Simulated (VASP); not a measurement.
# YNi2B2C: how numerical settings change the zone-centre modes, part 2 of 3

Aim: test the modes of YNi2B2C against the numerical settings. The starting structure is a computed structure from the Materials Project.

VASP 6.6.1.

## 2. Reference modes (continued)

Level of this step: LDA, DFT+U (Ni d 6.2 eV), spin-polarised from a ferromagnetic start; plane waves and PAW (Y_sv, Ni, C, B) (VASP).

From OUTCAR (step 2):

```text
ion  position               nearest neighbor table
   1  0.500  0.500  0.000-   4 2.49   4 2.49   4 2.49   4 2.49   5 2.90   6 2.90   5 2.90   6 2.90
                             5 2.90   6 2.90   5 2.90   6 2.90   3 2.96   3 2.96   2 2.96   2 2.96
   2  0.250  0.750  0.500-   5 1.97   6 1.97   6 1.97   5 1.97   3 2.49   3 2.49   3 2.49   3 2.49
                             1 2.96   1 2.96   1 2.96   1 2.96
   3  0.750  0.250  0.500-   5 1.97   6 1.97   6 1.97   5 1.97   2 2.49   2 2.49   2 2.49   2 2.49
                             1 2.96   1 2.96   1 2.96   1 2.96
   4  0.000  0.000  0.000-   5 1.49   6 1.49   1 2.49   1 2.49   1 2.49   1 2.49
   5  0.156  0.156  0.313-   4 1.49   3 1.97   2 1.97   2 1.97   3 1.97   1 2.90   1 2.90   1 2.90
                             1 2.90
   6  0.844  0.844  0.687-   4 1.49   3 1.97   2 1.97   3 1.97   2 1.97   1 2.90   1 2.90   1 2.90
                             1 2.90

  LATTYP: Found a body centered tetragonal cell.
 ALAT       =     3.5209732691
 C/A-ratio  =     2.6985326590

 Subroutine GETGRP returns: Found 16 space group operations
 (whereof 16 operations were pure point group operations)

The static configuration has the point symmetry D_4h.

 Found     59 irreducible k-points:

   k-points           NKPTS =     59   k-points in BZ     NKDIM =     59   number of bands    NBANDS=     31

   dimension x,y,z NGX =    28 NGY =   28 NGZ =   40
   dimension x,y,z NGXF=    56 NGYF=   56 NGZF=   80

   ENCUT  =  520.0 eV  38.22 Ry    6.18 a.u.   6.55  6.55  9.97*2*pi/ulx,y,z

   NELECT =      41.0000    total number of electrons

 k-points in reciprocal lattice and weights: Automatic mesh
   0.00000000  0.00000000  0.00000000       0.002
   0.12500000  0.00000000  0.00000000       0.016
   0.25000000  0.00000000  0.00000000       0.016
   0.37500000  0.00000000 -0.00000000       0.016
   0.50000000  0.00000000  0.00000000       0.008
   0.12500000  0.12500000  0.00000000       0.016
   0.25000000  0.12500000  0.00000000       0.031
   0.37500000  0.12500000  0.00000000       0.031
   0.50000000  0.12500000 -0.00000000       0.031
[...]
0.12500000  0.12500000  0.37500000       0.008
   0.00000000  0.00000000  0.50000000       0.002

atom =   2  type =  2  l = 2

 onsite density matrix

spin component  1

  0.8761 -0.0000 -0.0000  0.0000 -0.0000
 -0.0000  0.8897  0.0000  0.0000 -0.0000
 -0.0000  0.0000  0.9290 -0.0000 -0.0003
  0.0000  0.0000 -0.0000  0.8891 -0.0000
 -0.0000 -0.0000 -0.0003 -0.0000  0.8835

spin component  2

 occupancies and eigenvectors

  o =  0.8761  v =  0.0000  0.0000  0.0000  0.0000  0.0000  1.0000  0.0000 -0.0000 -0.0000  0.0000      0.0000  0.0000  0.0000  0.0000  0.0000  0.0000  0.0000  0.0000  0.0000  0.0000
  o =  0.8761  v =  1.0000  0.0000 -0.0000 -0.0000  0.0000  0.0000  0.0000  0.0000  0.0000  0.0000      0.0000  0.0000  0.0000  0.0000  0.0000  0.0000  0.0000  0.0000  0.0000  0.0000
  o =  0.8835  v =  0.0000 -0.0000 -0.0055 -0.0000 -1.0000  0.0000  0.0000  0.0000  0.0000  0.0000      0.0000  0.0000  0.0000  0.0000  0.0000  0.0000  0.0000  0.0000  0.0000  0.0000
  o =  0.8835  v =  0.0000  0.0000  0.0000  0.0000  0.0000  0.0000 -0.0000 -0.0055 -0.0000 -1.0000      0.0000  0.0000  0.0000  0.0000  0.0000  0.0000  0.0000  0.0000  0.0000  0.0000
  o =  0.8891  v =  0.0000  0.0000  0.0000  0.0000  0.0000 -0.0000  0.0000 -0.0000 -1.0000  0.0000      0.0000  0.0000  0.0000  0.0000  0.0000  0.0000  0.0000  0.0000  0.0000  0.0000
  o =  0.8891  v = -0.0000  0.0000 -0.0000 -1.0000  0.0000  0.0000  0.0000  0.0000  0.0000  0.0000      0.0000  0.0000  0.0000  0.0000  0.0000  0.0000  0.0000  0.0000  0.0000  0.0000
  o =  0.8897  v =  0.0000  0.0000  0.0000  0.0000  0.0000  0.0000 -1.0000  0.0000 -0.0000  0.0000      0.0000  0.0000  0.0000  0.0000  0.0000  0.0000  0.0000  0.0000  0.0000  0.0000
  o =  0.8897  v =  0.0000 -1.0000  0.0000 -0.0000  0.0000  0.0000  0.0000  0.0000  0.0000  0.0000      0.0000  0.0000  0.0000  0.0000  0.0000  0.0000  0.0000  0.0000  0.0000  0.0000
  o =  0.9290  v =  0.0000  0.0000  0.0000  0.0000  0.0000  0.0000 -0.0000 -1.0000  0.0000  0.0055      0.0000  0.0000  0.0000  0.0000  0.0000  0.0000  0.0000  0.0000  0.0000  0.0000
  o =  0.9290  v =  0.0000 -0.0000 -1.0000  0.0000  0.0055  0.0000  0.0000  0.0000  0.0000  0.0000      0.0000  0.0000  0.0000  0.0000  0.0000  0.0000  0.0000  0.0000  0.0000  0.0000

atom =   3  type =  2  l = 2

 onsite density matrix

spin component  1

  0.8761 -0.0000  0.0000  0.0000 -0.0000
 -0.0000  0.8891  0.0000 -0.0000 -0.0000
  0.0000  0.0000  0.9290 -0.0000  0.0003
  0.0000 -0.0000 -0.0000  0.8897 -0.0000
 -0.0000 -0.0000  0.0003 -0.0000  0.8835

spin component  2

 occupancies and eigenvectors

  o =  0.8761  v =  0.0000  0.0000  0.0000  0.0000  0.0000  1.0000  0.0000 -0.0000 -0.0000  0.0000      0.0000  0.0000  0.0000  0.0000  0.0000  0.0000  0.0000  0.0000  0.0000  0.0000
  o =  0.8761  v =  1.0000  0.0000 -0.0000 -0.0000  0.0000  0.0000  0.0000  0.0000  0.0000  0.0000      0.0000  0.0000  0.0000  0.0000  0.0000  0.0000  0.0000  0.0000  0.0000  0.0000
  o =  0.8835  v = -0.0000  0.0000 -0.0055  0.0000  1.0000  0.0000  0.0000  0.0000  0.0000  0.0000      0.0000  0.0000  0.0000  0.0000  0.0000  0.0000  0.0000  0.0000  0.0000  0.0000
  o =  0.8835  v =  0.0000  0.0000  0.0000  0.0000  0.0000 -0.0000  0.0000 -0.0055  0.0000  1.0000      0.0000  0.0000  0.0000  0.0000  0.0000  0.0000  0.0000  0.0000  0.0000  0.0000
  o =  0.8891  v =  0.0000  0.0000  0.0000  0.0000  0.0000 -0.0000  1.0000 -0.0000 -0.0000 -0.0000      0.0000  0.0000  0.0000  0.0000  0.0000  0.0000  0.0000  0.0000  0.0000  0.0000
  o =  0.8891  v =  0.0000 -1.0000  0.0000  0.0000  0.0000  0.0000  0.0000  0.0000  0.0000  0.0000      0.0000  0.0000  0.0000  0.0000  0.0000  0.0000  0.0000  0.0000  0.0000  0.0000
  o =  0.8897  v =  0.0000  0.0000  0.0000  0.0000  0.0000  0.0000  0.0000  0.0000  1.0000 -0.0000      0.0000  0.0000  0.0000  0.0000  0.0000  0.0000  0.0000  0.0000  0.0000  0.0000
  o =  0.8897  v =  0.0000  0.0000  0.0000  1.0000 -0.0000  0.0000  0.0000  0.0000  0.0000  0.0000      0.0000  0.0000  0.0000  0.0000  0.0000  0.0000  0.0000  0.0000  0.0000  0.0000
  o =  0.9290  v =  0.0000  0.0000  0.0000  0.0000  0.0000  0.0000 -0.0000 -1.0000  0.0000 -0.0055      0.0000  0.0000  0.0000  0.0000  0.0000  0.0000  0.0000  0.0000  0.0000  0.0000
  o =  0.9290  v =  0.0000 -0.0000 -1.0000  0.0000 -0.0055  0.0000  0.0000  0.0000  0.0000  0.0000      0.0000  0.0000  0.0000  0.0000  0.0000  0.0000  0.0000  0.0000  0.0000  0.0000

 average (electrostatic) potential at core
       1 -31.9806       2 -82.0891       3 -82.0891       4 -50.8034       5 -29.8119
       6 -29.8074

[...]
0.000000  0.000000  0.000000     0.000000    0.000000    0.000000
      0.000000 -0.000000 -1.486083    -0.094453    0.672226   -0.000000
     -1.760487  1.760487 -3.264648     0.094453   -0.672226    0.000000

   4 f  =   15.936210 THz   100.130161 2PiTHz  531.574751 cm-1    65.906840 meV
             X         Y         Z           dx          dy          dz
     -1.760487  1.760487  0.000000    -0.000000   -0.000000    0.000000
      0.000000  1.760487 -2.375365    -0.196040    0.027545    0.000000
     -1.760487 -0.000000 -2.375365     0.196040   -0.027545   -0.000000
      0.000000  0.000000  0.000000     0.000000   -0.000000   -0.000000
      0.000000 -0.000000 -1.486083    -0.672226   -0.094453   -0.000000
     -1.760487  1.760487 -3.264648     0.672226    0.094453    0.000000

   5 f  =   15.683531 THz    98.542530 2PiTHz  523.146273 cm-1    64.861842 meV
             X         Y         Z           dx          dy          dz
     -1.760487  1.760487  0.000000     0.000488   -0.001148    0.000000
      0.000000  1.760487 -2.375365     0.095628   -0.224684   -0.000000
     -1.760487 -0.000000 -2.375365     0.095628   -0.224684   -0.000000
      0.000000  0.000000  0.000000     0.061735   -0.145051    0.000000
      0.000000 -0.000000 -1.486083    -0.256187    0.601926    0.000000
     -1.760487  1.760487 -3.264648    -0.256187    0.601926    0.000000

   6 f  =   15.683531 THz    98.542530 2PiTHz  523.146273 cm-1    64.861842 meV
             X         Y         Z           dx          dy          dz
     -1.760487  1.760487  0.000000    -0.001148   -0.000488   -0.000000
      0.000000  1.760487 -2.375365    -0.224684   -0.095628    0.000000
     -1.760487 -0.000000 -2.375365    -0.224684   -0.095628    0.000000
      0.000000  0.000000  0.000000    -0.145051   -0.061735   -0.000000
      0.000000 -0.000000 -1.486083     0.601926    0.256187   -0.000000
     -1.760487  1.760487 -3.264648     0.601926    0.256187   -0.000000

   7 f  =   13.046181 THz    81.971573 2PiTHz  435.173757 cm-1    53.954645 meV
             X         Y         Z           dx          dy          dz
     -1.760487  1.760487  0.000000     0.182478   -0.239028    0.000000
      0.000000  1.760487 -2.375365     0.039811   -0.052149   -0.000000
     -1.760487 -0.000000 -2.375365     0.039811   -0.052149   -0.000000
      0.000000  0.000000  0.000000    -0.570931    0.747864    0.000000
      0.000000 -0.000000 -1.486083    -0.053756    0.070416    0.000000
     -1.760487  1.760487 -3.264648    -0.053756    0.070416    0.000000

   8 f  =   13.046181 THz    81.971573 2PiTHz  435.173757 cm-1    53.954645 meV
             X         Y         Z           dx          dy          dz
     -1.760487  1.760487  0.000000     0.239028    0.182478    0.000000
      0.000000  1.760487 -2.375365     0.052149    0.039811   -0.000000
     -1.760487 -0.000000 -2.375365     0.052149    0.039811   -0.000000
      0.000000  0.000000  0.000000    -0.747864   -0.570931    0.000000
      0.000000 -0.000000 -1.486083    -0.070416   -0.053756    0.000000
     -1.760487  1.760487 -3.264648    -0.070416   -0.053756    0.000000

   9 f  =   11.551739 THz    72.581717 2PiTHz  385.324536 cm-1    47.774132 meV
             X         Y         Z           dx          dy          dz
     -1.760487  1.760487  0.000000     0.000000   -0.000000   -0.102662
      0.000000  1.760487 -2.375365     0.000000   -0.000000    0.379954
     -1.760487 -0.000000 -2.375365     0.000000   -0.000000    0.379954
      0.000000  0.000000  0.000000    -0.000000    0.000000   -0.504071
      0.000000 -0.000000 -1.486083    -0.000000    0.000000   -0.472569
     -1.760487  1.760487 -3.264648    -0.000000    0.000000   -0.472569

  10 f  =    7.331871 THz    46.067502 2PiTHz  244.564878 cm-1    30.322167 meV
             X         Y         Z           dx          dy          dz
     -1.760487  1.760487  0.000000     0.000000   -0.000000    0.000000
      0.000000  1.760487 -2.375365    -0.422535   -0.531294   -0.000000
     -1.760487 -0.000000 -2.375365     0.422535    0.531294    0.000000
      0.000000  0.000000  0.000000    -0.000000   -0.000000   -0.000000
      0.000000 -0.000000 -1.486083     0.123223   -0.154941    0.000000
     -1.760487  1.760487 -3.264648    -0.123223    0.154941   -0.000000

  11 f  =    7.331871 THz    46.067502 2PiTHz  244.564878 cm-1    30.322167 meV
             X         Y         Z           dx          dy          dz
     -1.760487  1.760487  0.000000    -0.000000   -0.000000    0.000000
      0.000000  1.760487 -2.375365     0.531294   -0.422535   -0.000000
     -1.760487 -0.000000 -2.375365    -0.531294    0.422535    0.000000
      0.000000  0.000000  0.000000    -0.000000   -0.000000   -0.000000
      0.000000 -0.000000 -1.486083    -0.154941   -0.123223   -0.000000
     -1.760487  1.760487 -3.264648     0.154941    0.123223    0.000000

  12 f  =    6.176269 THz    38.806644 2PiTHz  206.018165 cm-1    25.542986 meV
             X         Y         Z           dx          dy          dz
     -1.760487  1.760487  0.000000     0.000000    0.000000   -0.000000
      0.000000  1.760487 -2.375365     0.000000   -0.000000    0.707107
     -1.760487 -0.000000 -2.375365    -0.000000    0.000000   -0.707107
      0.000000  0.000000  0.000000    -0.000000   -0.000000    0.000000
      0.000000 -0.000000 -1.486083    -0.000000   -0.000000    0.000000
     -1.760487  1.760487 -3.264648     0.000000    0.000000    0.000000

  13 f  =    5.380459 THz    33.806421 2PiTHz  179.472793 cm-1    22.251780 meV
             X         Y         Z           dx          dy          dz
     -1.760487  1.760487  0.000000     0.000000   -0.000000   -0.786694
      0.000000  1.760487 -2.375365    -0.000000    0.000000    0.333138
     -1.760487 -0.000000 -2.375365    -0.000000    0.000000    0.333138
      0.000000  0.000000  0.000000     0.000000   -0.000000    0.244492
      0.000000 -0.000000 -1.486083    -0.000000    0.000000    0.222906
     -1.760487  1.760487 -3.264648    -0.000000    0.000000    0.222906
    [... 42 further lines ...]
      0.000000  0.000000  0.000000    -0.207244    0.083566   -0.000000
      0.000000 -0.000000 -1.486083    -0.196865    0.079381   -0.000000
     -1.760487  1.760487 -3.264648    -0.196865    0.079381   -0.000000

 ELASTIC MODULI CONTR FROM IONIC RELAXATION (kBar)
 Direction    XX          YY          ZZ          XY          YZ          ZX
 --------------------------------------------------------------------------------
 XX        -249.8844     32.6267    432.9930      0.0000      0.0000      0.0000
 YY          32.6267   -249.8844    432.9930      0.0000     -0.0000     -0.0000
 ZZ         432.9930    432.9930  -1725.9034      0.0000     -0.0000      0.0000
 XY           0.0000      0.0000      0.0000     -0.0000      0.0000     -0.0000
 YZ           0.0000     -0.0000     -0.0000      0.0000   -258.7813     -0.0000
 ZX           0.0000     -0.0000      0.0000     -0.0000     -0.0000   -258.7813
 --------------------------------------------------------------------------------

 total charge
# of ion       s       p       d       f       tot
--------------------------------------------------
    1        2.175   6.485   1.185   0.080   9.925
    2        0.569   0.650   8.890   0.000  10.110
    3        0.569   0.650   8.890   0.000  10.110
    4        0.879   1.667   0.000   0.000   2.545
    5        0.712   1.272   0.000   0.000   1.984
    6        0.712   1.272   0.000   0.000   1.984
--------------------------------------------------
tot          5.616  11.997  18.965   0.080  36.658

 magnetization (x)
# of ion       s       p       d       f       tot
--------------------------------------------------
    1        0.000  -0.000  -0.000  -0.000   0.000
    2       -0.000  -0.000   0.000   0.000  -0.000
    3       -0.000  -0.000   0.000   0.000  -0.000
    4        0.000   0.000   0.000   0.000   0.000
    5       -0.000  -0.000   0.000   0.000  -0.000
    6       -0.000  -0.000   0.000   0.000  -0.000
--------------------------------------------------
tot          0.000  -0.000  -0.000  -0.000  -0.000

[... 1 further part left out ...]
[key lines of the parts left out:]
E-fermi :   7.8015
```

The last energy, forces, stress and levels in OUTCAR belong to the last displaced cell, not to the cell of POSCAR.

Reference: the zone-centre modes are at the top A2u (3) 1305.3, A1g 878.0, Eg (2) 531.6, Eu (3) 523.1 cm⁻¹, at the bottom Eg (1) 244.6, B1g 206.0, A2u (1) 179.5, Eu (1) 143.4 cm⁻¹, with 2 more of the listed ones between.

## 3. Modes with a 5×5×5 mesh

Against step 2 the input has a 5×5×5 mesh.

INCAR

```
SYSTEM = YNi2B2C
PREC = Accurate
ENCUT = 520
EDIFF = 1E-08
NELM = 100
ISMEAR = 0
SIGMA = 0.05
LREAL = .FALSE.
ALGO = Normal
GGA = CA
NBANDS = 31
ISPIN = 2
MAGMOM = 0 1 1 0 0 0
LDAU = .TRUE.
LDAUTYPE = 2
LDAUL = -1 2 -1 -1
LDAUU = 0 6.2 0 0
LDAUJ = 0 0 0 0
LDAUPRINT = 1
LASPH = .TRUE.
LMAXMIX = 4
LORBIT = 11
LWAVE = .FALSE.
LCHARG = .FALSE.
KPAR = 8
IBRION = 6
NFREE = 2
POTIM = 0.015
NSW = 1
ISIF = 2
```

POSCAR

```
YNi2B2C
1.0
   -3.5209732691      0.0000000000      0.0000000000
    0.0000000000      3.5209732691      0.0000000000
    1.7604866346     -1.7604866346     -4.7507306791
Y Ni C B
1 2 1 2
Direct
    0.5000000000      0.5000000000      0.0000000000
    0.2500000000      0.7500000000      0.5000000000
    0.7500000000      0.2500000000      0.5000000000
    0.0000000000      0.0000000000      0.0000000000
    0.1564057319      0.1564057319      0.3128114639
    0.8435942681      0.8435942681      0.6871885361
```

KPOINTS

```
Automatic mesh
0
Gamma
5 5 5
0 0 0
```

The projector-augmented-wave data sets are Y_sv, Ni, C and B (LDA family, release 64).

Command:

```bash
$ mpirun -np 8 vasp_std
```

Output:

```text
[banner, memory and clock lines left out]
running    8 mpi-ranks, on    1 nodes
[...]
[... a notice as in an earlier step ...]

 LDA part: xc-table for (Slater(with rela. corr.)+CA(PZ))
 , standard interpolation
 POSCAR, INCAR and KPOINTS ok, starting setup
[...]
entering main loop
       N       E                     dE             d eps       ncg     rms          rms(c)
DAV:   1     0.284712519130E+03    0.28471E+03   -0.19026E+04  2232   0.158E+03
DAV:   2    -0.180440481866E+02   -0.30276E+03   -0.28684E+03  2267   0.362E+02
DAV:   3    -0.472832329308E+02   -0.29239E+02   -0.28475E+02  2832   0.118E+02
DAV:   4    -0.486382910492E+02   -0.13551E+01   -0.13468E+01  3225   0.211E+01
[...]
DAV:  18    -0.416076844578E+02   -0.38291E-07   -0.21547E-07  2980   0.444E-03    0.129E-03
DAV:  19    -0.416076844737E+02   -0.15868E-07   -0.60847E-08  2562   0.317E-03    0.536E-04
DAV:  20    -0.416076844795E+02   -0.58212E-08   -0.21085E-08  1787   0.109E-03
[...]
2 F= -.41606667E+02 E0= -.41605285E+02  d E =-.276457E-02  mag=     0.0000
   3 F= -.41606667E+02 E0= -.41605285E+02  d E =-.276452E-02  mag=    -0.0000
   4 F= -.41606853E+02 E0= -.41605465E+02  d E =-.277644E-02  mag=     0.0000
   5 F= -.41606853E+02 E0= -.41605465E+02  d E =-.277643E-02  mag=    -0.0000
   6 F= -.41606178E+02 E0= -.41604779E+02  d E =-.279794E-02  mag=     0.0000
   7 F= -.41606176E+02 E0= -.41604777E+02  d E =-.279794E-02  mag=    -0.0000
   8 F= -.41606504E+02 E0= -.41605081E+02  d E =-.284463E-02  mag=     0.0000
   9 F= -.41606504E+02 E0= -.41605081E+02  d E =-.284458E-02  mag=    -0.0000
  10 F= -.41606800E+02 E0= -.41605402E+02  d E =-.279486E-02  mag=    -0.0000
  11 F= -.41606800E+02 E0= -.41605402E+02  d E =-.279486E-02  mag=    -0.0000
  12 F= -.41602063E+02 E0= -.41600673E+02  d E =-.277993E-02  mag=    -0.0000
  13 F= -.41602063E+02 E0= -.41600673E+02  d E =-.277993E-02  mag=     0.0000
  14 F= -.41606550E+02 E0= -.41605164E+02  d E =-.277270E-02  mag=    -0.0000
  15 F= -.41606550E+02 E0= -.41605164E+02  d E =-.277276E-02  mag=     0.0000
  16 F= -.41602066E+02 E0= -.41600694E+02  d E =-.274451E-02  mag=    -0.0000
  17 F= -.41606696E+02 E0= -.41605286E+02  d E =-.282106E-02  mag=    -0.0000
 Finite differences progress:
  Degree of freedom:   8/  8
  Displacement:        2/  2
  Total:              16/ 16
```

The job ended after 2.9 min (8 MPI ranks of Intel Xeon 6975P-C (Granite Rapids), shared host; peak memory 3.5 GiB; 20 min of CPU time).

OUTCAR, selected parts (step 3):

```text
  Total        0.1012115      0.1012115     -0.3507505      0.0000000     -0.0000000      0.0000000
  in kB        2.7533073      2.7533073     -9.5416401      0.0000000     -0.0000000      0.0000000
  external PRESSURE =      -1.3450085 kB  Pullay stress =       0.0000000 kB

 POSITION                                       TOTAL-FORCE (eV/Angst)
 -----------------------------------------------------------------------------------
     -1.76049      1.76049      0.00000         0.000000     -0.000000     -0.003688
      0.00000      1.76049     -2.37537         0.000000     -0.000000     -0.032946
     -1.76049     -0.00000     -2.37537         0.000000     -0.000000     -0.032946
      0.00000      0.00000      0.00000         0.000000     -0.000000     -0.322733
      0.00000     -0.00000     -1.50108        -0.000000      0.000000      0.275709
     -1.76049      1.76049     -3.26465        -0.000000      0.000000      0.116605
 -----------------------------------------------------------------------------------
    total drift:                                0.000000     -0.000000      0.000016

  FREE ENERGIE OF THE ION-ELECTRON SYSTEM (eV)
  ---------------------------------------------------
  free  energy   TOTEN  =       -41.6066961464 eV

  energy  without entropy=      -41.6038750872  energy(sigma->0) =      -41.60528562

 magnetization (x)
# of ion       s       p       d       f       tot
--------------------------------------------------
    1        0.000  -0.000   0.000  -0.000   0.000
    2       -0.000  -0.000  -0.000   0.000  -0.000
    3       -0.000  -0.000  -0.000   0.000  -0.000
    4       -0.000   0.000   0.000   0.000   0.000
    5        0.000   0.000   0.000   0.000   0.000
    6        0.000   0.000   0.000   0.000   0.000
--------------------------------------------------
tot          0.000  -0.000  -0.000  -0.000  -0.000

[... 1 part as in an earlier step ...]

[... 2 further parts left out ...]
[key lines of the parts left out:]
E-fermi :   7.9459
```

The last energy, forces and stress in OUTCAR belong to the last displaced cell, not to that of POSCAR.

With a 5×5×5 mesh the modes are at the top A2u (3) 1304.4, A1g 890.9 cm⁻¹, at the bottom A2u (1) 185.7, Eu (1) 136.4 cm⁻¹, with 6 more of the listed ones between; the largest shift is +12.9 cm⁻¹, in A1g, from the reference.

(Continued in part 3 of 3.)

[Lines on the potential files, build, host, timing and source positions are cut from VASP's logs without a mark.]

[Logs are printed without paths, hosts, clocks, repeated set-up lines and the standing remarks that a program may print on its own settings, such as how far it seeks lower states.]

[Hosts, paths, dates, database ids (printed as entryN), source tags and the programs' standing remarks are cut or masked in the printed files.]
